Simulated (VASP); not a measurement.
# Al₂Cu, relaxation of the cell: which settings are enough?

Al₂Cu, I4/mmm (no. 139), 3 atoms in the cell. LDA; PAW potentials Cu, Al (LDA set). VASP 6.6.1.

Wanted: cell volume within 0.2 %; lattice lengths within 0.1 %; shortest distances from each atom, periodic images included within 0.005 Å.

What the run is for: cell; Accuracy asked: standard.

The series start from Plane-wave cutoff (eV): 440; Smearing width (eV): 0.07; k-point mesh: 10 × 10 × 10; Relaxation passes: 2; Ionic threshold (EDIFFG): -0.005; Electronic threshold (eV): 1e-6; Precision mode (PREC): Accurate; Relaxation algorithm: IBRION=2 POTIM=0.5. Each series keeps the choices made before it, and each single choice may use up half of a tolerance. Times cover all steps of a run.

## Plane-wave cutoff (eV)

| Plane-wave cutoff (eV) | Cell volume (Å³) | Lattice lengths, largest deviation against the largest value | Shortest distances from each atom, periodic images included, largest deviation (Å) | Time (s) |
|---|---|---|---|---|
| 300 | 45.35 | 0.29 % | 0.0071 | 39 |
| 340 | 45.72 | 0.013 % | 0.0003 | 34 |
| 380 | refused | refused | refused | 40 |
| 440 | 45.67 | 0.05 % | 0.0012 | 65 |
| 520 | 45.74 | 0.004 % | 0.0001 | 77 |
| 620 | 45.74 | 0.0047 % | 0.0001 | 93 |
| 780 (reference) | 45.74 | 0 % | 0.0000 | 133 |

Chosen: 520, the loosest value from which every tighter one stays within half of the tolerance.

VASP's message at the runs that stop: IBZKPT: not all point group operations associated with the symmetry operators of the crystalline lattice are members of the point group of the reciprocal lattice.

## Smearing width (eV)

| Smearing width (eV) | Cell volume (Å³) | Lattice lengths, largest deviation against the largest value | Shortest distances from each atom, periodic images included, largest deviation (Å) | Time (s) |
|---|---|---|---|---|
| 0.3 | refused | refused | refused | 49 |
| 0.2 | 45.73 | 0.015 % | 0.0004 | 64 |
| 0.15 | 45.75 | 0.0042 % | 0.0001 | 66 |
| 0.1 | 45.74 | 0.013 % | 0.0003 | 70 |
| 0.07 | 45.74 | 0.013 % | 0.0003 | 77 |
| 0.04 (reference) | 45.75 | 0 % | 0.0000 | 91 |

Chosen: 0.2.

These runs use the 10 × 10 × 10 mesh.

VASP's message at the runs that stop: IBZKPT: not all point group operations associated with the symmetry operators of the crystalline lattice are members of the point group of the reciprocal lattice.

## k-point mesh

| k-point mesh | Cell volume (Å³) | Lattice lengths, largest deviation against the largest value | Shortest distances from each atom, periodic images included, largest deviation (Å) | Time (s) |
|---|---|---|---|---|
| 4 × 4 × 4 | 45.62 | 0.096 % | 0.0020 | 39 |
| 5 × 5 × 5 | refused | refused | refused | 27 |
| 7 × 7 × 7 | 45.73 | 0.0027 % | 0.0001 | 49 |
| 8 × 8 × 8 | 45.7 | 0.021 % | 0.0005 | 60 |
| 10 × 10 × 10 | 45.73 | 0.0032 % | 0.0001 | 64 |
| 13 × 13 × 13 (reference) | 45.73 | 0 % | 0.0000 | 108 |

Chosen: 7 × 7 × 7.

VASP's message at the runs that stop: IBZKPT: not all point group operations associated with the symmetry operators of the crystalline lattice are members of the point group of the reciprocal lattice.

## Relaxation passes

| Relaxation passes | Cell volume (Å³) | Lattice lengths, largest deviation against the largest value | Shortest distances from each atom, periodic images included, largest deviation (Å) | Time (s) |
|---|---|---|---|---|
| 1 | 45.73 | 0 % | 0.0000 | 38 |
| 2 | 45.73 | 0 % | 0.0000 | 49 |
| 3 (reference) | 45.73 | 0 % | 0.0000 | 51 |

Chosen: 1.

## Ionic threshold (EDIFFG)

| Ionic threshold (EDIFFG) | Cell volume (Å³) | Lattice lengths, largest deviation against the largest value | Shortest distances from each atom, periodic images included, largest deviation (Å) | Time (s) |
|---|---|---|---|---|
| -0.05 | 45.69 | 0.1 % | 0.0007 | 24 |
| -0.02 | 45.68 | 0.038 % | 0.0010 | 35 |
| -0.01 | 45.68 | 0.038 % | 0.0010 | 36 |
| -0.005 | 45.73 | 0 % | 0.0000 | 38 |
| -0.002 (reference) | 45.73 | 0 % | 0.0000 | 43 |

Chosen: -0.005.

## Electronic threshold (eV)

| Electronic threshold (eV) | Cell volume (Å³) | Lattice lengths, largest deviation against the largest value | Shortest distances from each atom, periodic images included, largest deviation (Å) | Time (s) |
|---|---|---|---|---|
| 0.0001 | 45.79 | 0.064 % | 0.0016 | 83 |
| 1e-5 | 45.71 | 0.00075 % | 0.0002 | 48 |
| 1e-6 | 45.73 | 0.025 % | 0.0006 | 38 |
| 1e-7 (reference) | 45.7 | 0 % | 0.0000 | 37 |

Chosen: 1e-5.

## Precision mode (PREC)

| Precision mode (PREC) | Cell volume (Å³) | Lattice lengths, largest deviation against the largest value | Shortest distances from each atom, periodic images included, largest deviation (Å) | Time (s) |
|---|---|---|---|---|
| Normal | 45.71 | 0.0027 % | 0.0001 | 28 |
| Accurate (reference) | 45.71 | 0 % | 0.0000 | 48 |

Chosen: Normal.

## Relaxation algorithm

| Relaxation algorithm | Cell volume (Å³) | Lattice lengths, largest deviation against the largest value | Shortest distances from each atom, periodic images included, largest deviation (Å) | Time (s) |
|---|---|---|---|---|
| IBRION=2 POTIM=0.5 | 45.71 | 0 % | 0.0000 | 28 |
| IBRION=2 POTIM=0.2 | 45.7 | 0.007 % | 0.0002 | 31 |
| IBRION=1 POTIM=0.5 | 45.74 | 0.023 % | 0.0005 | 17 |
| IBRION=1 POTIM=0.2 | refused | refused | refused | 30 |

Chosen: IBRION=1 POTIM=0.5, the fastest of those that stay within half of the tolerance.

VASP's message at the runs that stop: IBZKPT: not all point group operations associated with the symmetry operators of the crystalline lattice are members of the point group of the reciprocal lattice.

## All choices together

| Input | Cell volume (Å³) | Lattice lengths, largest deviation against the largest value | Shortest distances from each atom, periodic images included, largest deviation (Å) | Time (s) |
|---|---|---|---|---|
| the program's defaults (naive) | 45.2 | 0.31 % | 0.0094 | 8.7 |
| chosen settings | 45.74 | 0.0095 % | 0.0003 | 17 |
| reference settings throughout | 45.72 | 0 % | 0.0000 | 349 |

The tolerance is met.

Values of the reference run: Lattice lengths: 4.014, 4.014, 4.014 Å.

## The input

INCAR.step1:
```
SYSTEM = Al2Cu
ALGO     = Normal         ! electronic algorithm
EDIFF    = 1E-5           ! SCF threshold, eV
EDIFFG   = -0.005         ! ionic threshold
ENCUT    = 520            ! plane-wave cutoff, eV
GGA      = CA             ! functional
GGA_COMPAT= .FALSE.      
IBRION   = 1              ! ionic algorithm
ISIF     = 3              ! what is computed and relaxed
ISMEAR   = 0              ! smearing method
KPAR     = 8            
LASPH    = .TRUE.         ! aspherical terms in the spheres
LCHARG   = .FALSE.        ! write CHGCAR
LREAL    = .FALSE.        ! projectors in reciprocal space
LWAVE    = .FALSE.        ! write WAVECAR
NELM     = 120            ! most SCF steps
NELMIN   = 4            
NSW      = 80             ! ionic steps
POTIM    = 0.5            ! step
PREC     = Normal         ! precision mode
SIGMA    = 0.2            ! smearing width, eV
```

INCAR.step2, as INCAR.step1 but for:
```
- EDIFFG = -0.005
- IBRION = 1
- ISIF = 3
- NELMIN = 4
- NSW = 80
- POTIM = 0.5
+ ISIF = 2
```

KPOINTS:
```
Automatic mesh
0
Gamma
  7 7 7
  0 0 0
```

POSCAR.step1:
```
Al2Cu
1.0
   -2.0303375000      2.0303375000      2.8510940000
    2.0303375000     -2.0303375000      2.8510940000
    2.0303375000      2.0303375000     -2.8510940000
Cu Al
1 2
Direct
    0.5000000000      0.5000000000      0.0000000000
    0.2500000000      0.7500000000      0.5000000000
    0.7500000000      0.2500000000      0.5000000000
```

Commands (each step's output is kept before the next begins):
```
cat potpaw_LDA.64/Cu/POTCAR potpaw_LDA.64/Al/POTCAR > POTCAR
cp INCAR.step1 INCAR
cp POSCAR.step1 POSCAR
mpirun -np 8 vasp_std > vasp.out
cp CONTCAR POSCAR
cp INCAR.step2 INCAR
mpirun -np 8 vasp_std > vasp.out
```

The chosen input took VASP 6.6.1 17 s on 8 cores (Intel Xeon Platinum 8488C (Sapphire Rapids)), a shared host.

## An input that fails: too few ionic steps

It ends without the result that was asked for.

Changes against the starting input:
```
(steps 1 and 2)
- NSW = 80
- NELM = 120
+ NSW = 2
+ NELM = 76
```
